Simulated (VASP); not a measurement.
# Gap, carriers and strain in ZnS (F-43m), part 7 of 7

The runs below take ZnS at its given cell and follow the band edges through several levels. The start is a cell from a database of measured crystal structures.

VASP 6.6.1, plane waves and PAW; the level of theory is named at each step.

So far, least gap on mesh and path (eV): step 3 (bands on a dense mesh, PBEsol) 1.98; step 5 (bands with spin-orbit coupling, PBEsol, spin-orbit coupling) 1.96; step 8 (bands on the mesh of the strain series, PBEsol) 1.98; step 10 (bands of the strained cell, strain hydrostatic -0.5 %, PBEsol) 2.04; step 14 (bands of the strained cell, strain along x -0.5 %, PBEsol) 1.99.

The database entry behind the starting cell differs from later determinations by our own check (about 0.1 % short), so it need not match the best structure at ambient conditions.

## Step 16: Bands of the strained cell, strain along x 0.5 %

Level of this step: PBEsol; plane waves and PAW (Zn, S) (VASP).

The input, INCAR:

```
SYSTEM = ZnS
PREC = Accurate
ENCUT = 400
EDIFF = 1E-06
NELM = 100
ISMEAR = 0
SIGMA = 0.02
LREAL = .FALSE.
ALGO = Normal
GGA = PS
NBANDS = 21
LORBIT = 11
LWAVE = .FALSE.
LCHARG = .FALSE.
KPAR = 4
ISIF = 2
```

The input, POSCAR:

```
ZnS
1.0
    0.0000000000      2.7020000000      2.7020000000
    2.7155100000      0.0000000000      2.7020000000
    2.7155100000      2.7020000000      0.0000000000
Zn S
1 1
Direct
    0.7500000000      0.7500000000      0.7500000000
    0.0000000000      0.0000000000      0.0000000000
```

The input, KPOINTS:

```
Automatic mesh
0
Gamma
10 10 10
0 0 0
```

The input, KPOINTS_OPT:

```
Line mode
16
Line-mode
Reciprocal
  0.00000000   0.00000000   0.00000000 GAMMA
  0.50000000   0.00000000   0.50000000 X

  0.50000000   0.00000000   0.50000000 X
  0.25248137  -0.24751863   0.50000000 Y

  0.25248137  -0.24751863   0.50000000 Y
  0.00000000  -0.37375931   0.37375931 S

  0.00000000  -0.37375931   0.37375931 S
  0.00000000   0.00000000   0.00000000 GAMMA

  0.00000000   0.00000000   0.00000000 GAMMA
  0.00000000   0.50000000   0.50000000 Z

  0.00000000   0.50000000   0.50000000 Z
  0.00000000   0.37375931   0.62624069 S1

  0.00000000   0.37375931   0.62624069 S1
  0.00000000   0.00000000   0.50000000 N

  0.00000000   0.00000000   0.50000000 N
  0.50000000   0.25000000   0.75000000 P

  0.50000000   0.25000000   0.75000000 P
  0.25248137   0.50000000   0.75248137 Y1

  0.25248137   0.50000000   0.75248137 Y1
  0.00000000   0.50000000   0.50000000 Z

  0.50000000   0.00000000   0.50000000 X
  0.50000000   0.25000000   0.75000000 P
```

Potentials, in the order of the species: Zn and S (PBE family, release 64).

Command:

```console
> mpirun -np 4 vasp_std
```

Log:

```text
[... set-up lines as in an earlier step ...]
 entering main loop
       N       E                     dE             d eps       ncg     rms          rms(c)
DAV:   1     0.912920393163E+02    0.91292E+02   -0.67293E+03  4297   0.845E+02
DAV:   2    -0.507609247194E+00   -0.91800E+02   -0.83191E+02  4434   0.212E+02
DAV:   3    -0.789359733391E+01   -0.73860E+01   -0.72952E+01  5194   0.564E+01
DAV:   4    -0.798294938693E+01   -0.89352E-01   -0.89289E-01  4925   0.619E+00
[...]
DAV:  10    -0.757839028396E+01   -0.78139E-04   -0.14974E-04  4927   0.731E-02    0.550E-02
DAV:  11    -0.757838924247E+01    0.10415E-05   -0.16722E-05  5401   0.436E-02    0.891E-03
DAV:  12    -0.757838934370E+01   -0.10123E-06   -0.24326E-06  5014   0.929E-03
   1 F= -.75783893E+01 E0= -.75783893E+01  d E =-.604844E-33
 Start KPOINTS_OPT (optional k-point list driver)
k-point batch [1-102\176]
       N       E                     dE             ncg
DAV:   1     0.348710675928E+04   -0.45184E+05     4308
DAV:   2    -0.577782349483E+04   -0.92649E+04     4431
DAV:   3    -0.649236992111E+04   -0.71455E+03     5236
DAV:   4    -0.650007122960E+04   -0.77013E+01     4925
DAV:   5    -0.650010833962E+04   -0.37110E-01     5123
DAV:   6    -0.650010863324E+04   -0.29363E-03     5082
DAV:   7    -0.650010863586E+04   -0.26196E-05     4457
DAV:   8    -0.650010863611E+04   -0.24953E-06     3848
k-point batch [103-176\176]
       N       E                     dE             ncg
DAV:   1     0.188489959367E+05   -0.40986E+05     3145
DAV:   2     0.122508281276E+05   -0.65982E+04     3209
DAV:   3     0.117445539183E+05   -0.50627E+03     3763
DAV:   4     0.117389844138E+05   -0.55695E+01     3621
DAV:   5     0.117389589506E+05   -0.25463E-01     3677
DAV:   6     0.117389587577E+05   -0.19294E-03     3842
DAV:   7     0.117389587561E+05   -0.16414E-05     3207
DAV:   8     0.117389587559E+05   -0.15862E-06     2795
```

The job ended after 34 s (4 MPI ranks of Intel Xeon Platinum 8259CL at 2.50GHz (Skylake/Cascade Lake), shared host; peak memory 0.85 GiB; 2.2 min of CPU time).

From OUTCAR (step 16):

```text
  Total       -0.6312892     -0.5779336     -0.5779336      0.0000000      0.0000000     -0.0000000
  in kB      -25.5086146    -23.3526622    -23.3526622      0.0000000      0.0000000     -0.0000000
  external PRESSURE =     -24.0713130 kB  Pullay stress =       0.0000000 kB

 POSITION                                       TOTAL-FORCE (eV/Angst)
 -----------------------------------------------------------------------------------
      4.07327      4.05300      4.05300        -0.000000      0.000000      0.000000
      0.00000      0.00000      0.00000         0.000000     -0.000000     -0.000000
 -----------------------------------------------------------------------------------
    total drift:                                0.000002      0.000001      0.000001

  FREE ENERGIE OF THE ION-ELECTRON SYSTEM (eV)
  ---------------------------------------------------
  free  energy   TOTEN  =        -7.5783893437 eV

  energy  without entropy=       -7.5783893437  energy(sigma->0) =       -7.57838934

[... 2 parts as in an earlier step ...]

[... 1 further part left out ...]
[key lines of the parts left out:]
E-fermi :   2.1357
```

Within 0.02 Å the cell has space group F-43m; at a tight tolerance a small distortion makes it I-4m2.

## Step 17: Deformation of the gap

This step: gap under strain, PBEsol; plane waves and PAW (VASP 6.6.1).

The slopes are differences of the gaps above.

Derived from the runs above.

Linear strain along the axis, or along all three; slopes differ where strain splits an edge or moves it to another point. Gap under strain:

```tsv
strain	gap at -0.5 % (eV)	gap unstrained (eV)	gap at +0.5 % (eV)	slope under compression (eV per unit strain)	slope under tension (eV per unit strain)
hydrostatic	2.04	1.975	1.911	-12.98	-12.84
along x	1.985	1.975	1.948	-1.94	-5.5
```

## Step 18: Orbitals for bands with HSE06

This step: PBE; plane waves and PAW (Zn, S) (VASP 6.6.1).

The hybrid starts from PBE orbitals, which saves many expensive cycles.

The input, INCAR:

```
SYSTEM = ZnS
PREC = Accurate
ENCUT = 400
EDIFF = 1E-05
NELM = 100
ISMEAR = 0
SIGMA = 0.02
LREAL = .FALSE.
ALGO = Normal
GGA = PE
NBANDS = 15
LORBIT = 11
LWAVE = .TRUE.
LCHARG = .FALSE.
KPAR = 4
```

The input, POSCAR:

```
ZnS
1.0
    0.0000000000      2.7020000000      2.7020000000
    2.7020000000      0.0000000000      2.7020000000
    2.7020000000      2.7020000000      0.0000000000
Zn S
1 1
Direct
    0.7500000000      0.7500000000      0.7500000000
    0.0000000000      0.0000000000      0.0000000000
```

The input, KPOINTS:

```
Automatic mesh
0
Gamma
6 6 6
0 0 0
```

Command:

```console
> mpirun -np 4 vasp_std
```

Log:

```text
[banner, memory and clock lines left out]
running    4 mpi-ranks, on    1 nodes
 distrk:  each k-point on    1 cores,    4 groups
 distr:  one band on    1 cores,    1 groups

 POSCAR found type information on POSCAR ZnS
 POSCAR found :  2 types and       2 ions
 LDA part: xc-table for (Slater+PW92), standard interpolation
 POSCAR, INCAR and KPOINTS ok, starting setup
 FFT: planning ... GRIDC
 FFT: planning ... GRID_SOFT
 FFT: planning ... GRID
 WAVECAR not read
 entering main loop
       N       E                     dE             d eps       ncg     rms          rms(c)
DAV:   1     0.720539551105E+02    0.72054E+02   -0.74072E+03   480   0.118E+03
DAV:   2    -0.298166572322E+01   -0.75036E+02   -0.71920E+02   522   0.234E+02
DAV:   3    -0.723094033049E+01   -0.42493E+01   -0.42319E+01   620   0.556E+01
DAV:   4    -0.727086175393E+01   -0.39921E-01   -0.39915E-01   557   0.576E+00
DAV:   5    -0.727137144119E+01   -0.50969E-03   -0.50968E-03   606   0.617E-01    0.686E+00
DAV:   6    -0.686135215136E+01    0.41002E+00   -0.78533E-01   710   0.317E+01    0.534E+00
DAV:   7    -0.684163879168E+01    0.19713E-01   -0.26994E-01   543   0.483E+00    0.274E+00
DAV:   8    -0.684106218855E+01    0.57660E-03   -0.53882E-03   575   0.855E-01    0.745E-01
DAV:   9    -0.684132711598E+01   -0.26493E-03   -0.12769E-03   564   0.295E-01    0.976E-02
DAV:  10    -0.684149460648E+01   -0.16749E-03   -0.20237E-04   544   0.136E-01    0.475E-02
DAV:  11    -0.684149108284E+01    0.35236E-05   -0.30078E-05   606   0.782E-02
   1 F= -.68414911E+01 E0= -.68414911E+01  d E =-.380166E-19
 writing wavefunctions
```

Elapsed: 4 s, on 4 MPI ranks; peak memory 0.56 GiB; 14 s of CPU time.

Parts of OUTCAR (step 18):

```text
   k-points           NKPTS =     16   k-points in BZ     NKDIM =     16   number of bands    NBANDS=     15

   NELECT =      18.0000    total number of electrons

 E-fermi :   2.2300

 k-point     1 :       0.0000    0.0000    0.0000
  band No.  band energies     occupation
    ...
      5      -3.7306      2.00000
      6      -3.7306      2.00000
      7       2.1101      2.00000
      8       2.1101      2.00000
      9       2.1101      2.00000
     10       4.2209      0.00000
     11       8.5036      0.00000
     12       8.5036      0.00000
     13       8.5036      0.00000
     14      13.8716      0.00000
    ...

  Total        0.3762068      0.3762068      0.3762068      0.0000000      0.0000000      0.0000000
  in kB       15.2774623     15.2774623     15.2774623      0.0000000      0.0000000      0.0000000
  external PRESSURE =      15.2774623 kB  Pullay stress =       0.0000000 kB

  FREE ENERGIE OF THE ION-ELECTRON SYSTEM (eV)
  ---------------------------------------------------
  free  energy   TOTEN  =        -6.8414910828 eV

  energy  without entropy=       -6.8414910828  energy(sigma->0) =       -6.84149108

[... 7 parts as in an earlier step ...]

[... 10 further parts left out ...]
```

This step gave:

```
SCF cycles                     : 11
bands                          : 15
irreducible k-points           : 16
symmetry operations            : 24
free energy (TOTEN)            : -6.841 eV
Fermi energy                   : 2.23 eV
pressure                       : 1.528 GPa
gap on the k-mesh              : 2.111 eV
least direct gap on the k-mesh : 2.111 eV
```

At this level the gap is 2.11 eV on the k-mesh of the self-consistent run, which can miss the band edges.

## Step 19: Bands with HSE06

This step: HSE06; plane waves and PAW (Zn, S) (VASP 6.6.1).

A quarter of screened exact exchange corrects much of the semilocal gap error; its cost forces a coarser mesh.

The input, INCAR:

```
SYSTEM = ZnS
PREC = Accurate
ENCUT = 400
EDIFF = 1E-06
NELM = 100
ISMEAR = 0
SIGMA = 0.02
LREAL = .FALSE.
ALGO = Normal
LHFCALC = .TRUE.
AEXX = 0.25
GGA = PE
HFSCREEN = 0.2
LASPH = .TRUE.
NBANDS = 15
PRECFOCK = Fast
LORBIT = 11
LWAVE = .FALSE.
LCHARG = .FALSE.
KPAR = 4
ISIF = 2
```

POSCAR is that of step 18.

KPOINTS is that of step 18.

The input, KPOINTS_OPT:

```
Line mode
8
Line-mode
Reciprocal
  0.00000000   0.00000000   0.00000000 GAMMA
  0.50000000   0.00000000   0.50000000 X

  0.50000000   0.00000000   0.50000000 X
  0.50000000   0.25000000   0.75000000 W

  0.50000000   0.25000000   0.75000000 W
  0.37500000   0.37500000   0.75000000 K

  0.37500000   0.37500000   0.75000000 K
  0.00000000   0.00000000   0.00000000 GAMMA

  0.00000000   0.00000000   0.00000000 GAMMA
  0.50000000   0.50000000   0.50000000 L

  0.50000000   0.50000000   0.50000000 L
  0.62500000   0.25000000   0.62500000 U

  0.62500000   0.25000000   0.62500000 U
  0.50000000   0.25000000   0.75000000 W

  0.50000000   0.25000000   0.75000000 W
  0.50000000   0.50000000   0.50000000 L

  0.50000000   0.50000000   0.50000000 L
  0.37500000   0.37500000   0.75000000 K

  0.62500000   0.25000000   0.62500000 U
  0.50000000   0.00000000   0.50000000 X
```

The run starts from files that an earlier step left in the folder.

Command:

```console
> mpirun -np 4 vasp_std
```

Log:

```text
[banner, memory and clock lines left out]
running    4 mpi-ranks, on    1 nodes
 distrk:  each k-point on    1 cores,    4 groups
 distr:  one band on    1 cores,    1 groups

 POSCAR found type information on POSCAR ZnS
 POSCAR found :  2 types and       2 ions
 LDA part: xc-table for (Slater+PW92), standard interpolation
 found WAVECAR, reading the header
 POSCAR, INCAR and KPOINTS ok, starting setup
 FFT: planning ... GRIDC
 FFT: planning ... GRID_SOFT
 FFT: planning ... GRID
 reading WAVECAR
 the WAVECAR file was read successfully
 initial charge from wavefunction
 entering main loop
       N       E                     dE             d eps       ncg     rms          rms(c)
DAV:   1    -0.841107886879E+01   -0.84111E+01   -0.53009E-01   640   0.269E+01    0.176E+00
DAV:   2    -0.838798504915E+01    0.23094E-01   -0.18573E-01   579   0.921E+00    0.731E-01
DAV:   3    -0.838915670875E+01   -0.11717E-02   -0.18956E-02   620   0.232E+00    0.499E-01
DAV:   4    -0.838913838089E+01    0.18328E-04   -0.18740E-03   578   0.527E-01    0.297E-01
DAV:   5    -0.838909434627E+01    0.44035E-04   -0.15212E-04   684   0.143E-01    0.176E-01
DAV:   6    -0.838908188554E+01    0.12461E-04   -0.27991E-05   578   0.524E-02    0.101E-01
DAV:   7    -0.838907391339E+01    0.79722E-05   -0.24453E-06   543   0.174E-02    0.538E-02
DAV:   8    -0.838907083499E+01    0.30784E-05   -0.97390E-07   436   0.810E-03    0.285E-02
DAV:   9    -0.838906939745E+01    0.14375E-05   -0.43471E-07   317   0.564E-03    0.142E-02
DAV:  10    -0.838906879518E+01    0.60226E-06   -0.13901E-07   289   0.371E-03
   1 F= -.83890688E+01 E0= -.83890688E+01  d E =-.133226E-20
 Start KPOINTS_OPT (optional k-point list driver)
k-point batch [1-16\80]
       N       E                     dE             ncg
DAV:   1     0.123834186422E+03   -0.71690E+04      480
DAV:   2    -0.137744388728E+04   -0.15013E+04      536
DAV:   3    -0.147710785743E+04   -0.99664E+02      578
DAV:   4    -0.147881726792E+04   -0.17094E+01      641
DAV:   5    -0.147883481741E+04   -0.17549E-01      655
DAV:   6    -0.147883506331E+04   -0.24590E-03      634
DAV:   7    -0.147883506824E+04   -0.49279E-05      595
DAV:   8    -0.147883506840E+04   -0.16123E-06      506
[...]
k-point batch [65-80\80]
       N       E                     dE             ncg
DAV:   1     0.126284661008E+03   -0.89182E+04      480
DAV:   2    -0.141800709999E+04   -0.15443E+04      557
DAV:   3    -0.151570113419E+04   -0.97694E+02      571
DAV:   4    -0.151728253438E+04   -0.15814E+01      641
DAV:   5    -0.151729819321E+04   -0.15659E-01      634
DAV:   6    -0.151729842687E+04   -0.23365E-03      634
DAV:   7    -0.151729843130E+04   -0.44341E-05      557
DAV:   8    -0.151729843150E+04   -0.19872E-06      478
```

Run time: 16 min. Hardware: 4 MPI ranks; peak memory 1.1 GiB; 63 min of CPU time.

OUTCAR, selected parts (step 19):

```text
   k-points           NKPTS =     16   k-points in BZ     NKDIM =    216   number of bands    NBANDS=     15

   NELECT =      18.0000    total number of electrons

  exchange ACFDT corr.  =         0.00000000  see jH, gK, PRB 81, 115126

 E-fermi :   1.4984

 k-point     1 :       0.0000    0.0000    0.0000
  band No.  band energies     occupation
    ...
      5      -6.0314      2.00000
      6      -6.0314      2.00000
      7       1.3731      2.00000
      8       1.3731      2.00000
      9       1.3731      2.00000
     10       4.7166      0.00000
     11       9.0738      0.00000
     12       9.0738      0.00000
     13       9.0738      0.00000
     14      14.5887      0.00000
    ...

  Total        0.1480207      0.1480207      0.1480207     -0.0000000      0.0000000     -0.0000000
  in kB        6.0110039      6.0110039      6.0110039     -0.0000000      0.0000000     -0.0000000
  external PRESSURE =       6.0110039 kB  Pullay stress =       0.0000000 kB

 POSITION                                       TOTAL-FORCE (eV/Angst)
 -----------------------------------------------------------------------------------
      4.05300      4.05300      4.05300         0.000000      0.000000     -0.000000
      0.00000      0.00000      0.00000        -0.000000     -0.000000      0.000000
 -----------------------------------------------------------------------------------
    total drift:                                0.000090      0.000039      0.000039

  FREE ENERGIE OF THE ION-ELECTRON SYSTEM (eV)
  ---------------------------------------------------
  free  energy   TOTEN  =        -8.3890687952 eV

  energy  without entropy=       -8.3890687952  energy(sigma->0) =       -8.38906880

[... 7 parts as in an earlier step ...]

[... 9 further parts left out ...]
```

Numbers from this step:

| Item | Value |
| --- | --- |
| SCF cycles | 10 |
| free energy (TOTEN) | -8.389 eV |
| Fermi energy | 1.498 eV |
| pressure | 0.6011 GPa |
| least gap on mesh and path | 3.343 eV |
| least direct gap on mesh and path | 3.343 eV |

Electronic bands along the path, in eV, zero at the valence-band top; v1 is the highest filled band, c1 the lowest empty one:

```tsv
point	v4	v3	v2	v1	c1	c2	c3	c4
Γ	-7.40	0.00	0.00	0.00	3.34	7.70	7.70	7.70
0.43 of the way	-7.38	-2.29	-1.05	-1.05	5.57	6.08	9.47	9.47
X	-7.13	-4.99	-2.35	-2.35	4.39	5.28	12.57	13.72
0.43 of the way	-7.06	-4.94	-2.60	-2.56	5.09	5.93	11.47	11.86
W	-6.96	-4.83	-2.98	-2.87	6.80	7.56	9.25	9.44
0.57 of the way	-6.99	-4.87	-3.26	-2.22	5.78	7.34	10.05	10.56
K	-7.01	-4.90	-3.35	-1.92	5.24	7.30	10.78	11.30
0.57 of the way	-7.38	-2.85	-1.40	-0.37	5.52	7.47	8.47	8.52
Γ	-7.40	0.00	0.00	0.00	3.34	7.70	7.70	7.70
0.43 of the way	-7.41	-2.51	-0.39	-0.39	4.69	7.94	8.28	8.28
L	-7.17	-5.61	-0.92	-0.92	4.56	8.20	8.20	10.23
0.43 of the way	-7.12	-5.36	-2.00	-1.22	5.57	7.48	9.01	10.21
U	-7.01	-4.90	-3.35	-1.92	5.24	7.30	10.78	11.30
0.43 of the way	-6.99	-4.87	-3.26	-2.22	5.78	7.34	10.05	10.56
W	-6.96	-4.83	-2.98	-2.87	6.80	7.56	9.25	9.44
0.57 of the way	-7.10	-5.28	-2.21	-1.38	5.91	7.22	9.18	10.27
L	-7.17	-5.61	-0.92	-0.92	4.56	8.20	8.20	10.23
0.43 of the way	-7.12	-5.36	-2.00	-1.22	5.57	7.48	9.01	10.21
K	-7.01	-4.90	-3.35	-1.92	5.24	7.30	10.78	11.30
jump to U	-7.01	-4.90	-3.35	-1.92	5.24	7.30	10.78	11.30
0.43 of the way	-7.07	-4.95	-2.86	-2.20	4.82	6.00	11.69	12.49
X	-7.13	-4.99	-2.35	-2.35	4.39	5.28	12.57	13.72
```

Of the projections kept (Zn, S), the largest for each band there; the rest of the weight can lie on other orbitals:

```tsv
point	v4	v3	v2	v1	c1	c2	c3	c4
Γ	Zn 1.00	S 0.78	S 0.78	S 0.78	Zn 0.50	Zn 0.98	Zn 0.98	Zn 0.98
X	Zn 0.96	Zn 0.59	S 0.74	S 0.74	Zn 0.78	Zn 0.83	S 0.77	Zn 0.59
W	Zn 0.96	Zn 0.51	S 0.66	S 0.73	S 0.59	Zn 0.56	Zn 0.76	Zn 0.75
K	Zn 0.96	Zn 0.52	S 0.68	S 0.74	Zn 0.79	Zn 0.52	S 0.61	Zn 0.64
Γ	Zn 1.00	S 0.78	S 0.78	S 0.78	Zn 0.50	Zn 0.98	Zn 0.98	Zn 0.98
L	Zn 0.98	S 0.57	S 0.76	S 0.75	Zn 0.71	Zn 0.92	Zn 0.92	S 0.78
```

At this level the gap is 3.34 eV.

On this path the gap is direct, 3.34 eV, with the valence top at Γ and the conduction bottom at Γ.

## Step 20: Results

```
gap, PBEsol                                                            : 1.98 eV
gap with spin-orbit coupling                                           : 1.96 eV
gap, HSE06 without spin-orbit coupling                                 : 3.34 eV
electron masses, over edge bands and x, y, z, with spin-orbit coupling : 0.16 to 0.16 electron masses
hole masses, over edge bands and x, y, z, with spin-orbit coupling     : 0.24 to 0.68 electron masses
mean electronic dielectric constant                                    : 6.08
```

**Reading.** In this F-43m structure, which need not be the stable phase, the PBEsol gap is 1.98 eV and direct. Spin-orbit coupling changes the gap by -0.02 eV. HSE06, on a coarser mesh, gives 3.34 eV, 1.37 eV more. The two step lengths give masses within 10 % of each other, so the edges are near parabolic along x, y and z; other directions were not tested. The strain series leaves spin-orbit coupling out, which changes how the degenerate top splits under uniaxial strain, so those slopes would differ with it. Stretching all axes by 0.5 % moves the gap by -64 meV. Where a small direct gap sets a mass, a semilocal functional that makes the gap too small makes the mass too light; phonons, excitons and temperature are left out.

Calculation against experiment:

| quantity | measured | PBEsol | PBEsol, spin-orbit coupling | HSE06 |
| --- | --- | --- | --- | --- |
| band gap (direct gap) (eV) | 3.85 | 1.98 (-1.87 eV) | 1.96 (-1.89 eV) | 3.34 (-0.51 eV) |

Cost of the run behind each value, in core time: PBEsol 2.7 min, PBEsol, spin-orbit coupling 8.2 min, HSE06 63 min.

Measured values from arxiv:0911.5022 (2009).

How well it matches: For the band gap, of the levels listed nearest comes HSE06 (-0.51 eV, fair agreement) and farthest PBEsol, spin-orbit coupling (-1.89 eV, a clear miss). Zero-point and thermal motion shift the measured gap.

[Lines on the potential files, build, host, timing and source positions are cut from VASP's logs without a mark.]

[Logs are printed without paths, hosts, clocks, repeated set-up lines and the standing remarks that a program may print on its own settings, such as how far it seeks lower states.]

[Hosts, paths, dates, database ids (printed as entryN), source tags and the programs' standing remarks are cut or masked in the printed files.]

[In band tables of VASP the shares of atoms and orbitals are scaled to a sum of 1 inside the atoms' spheres.]
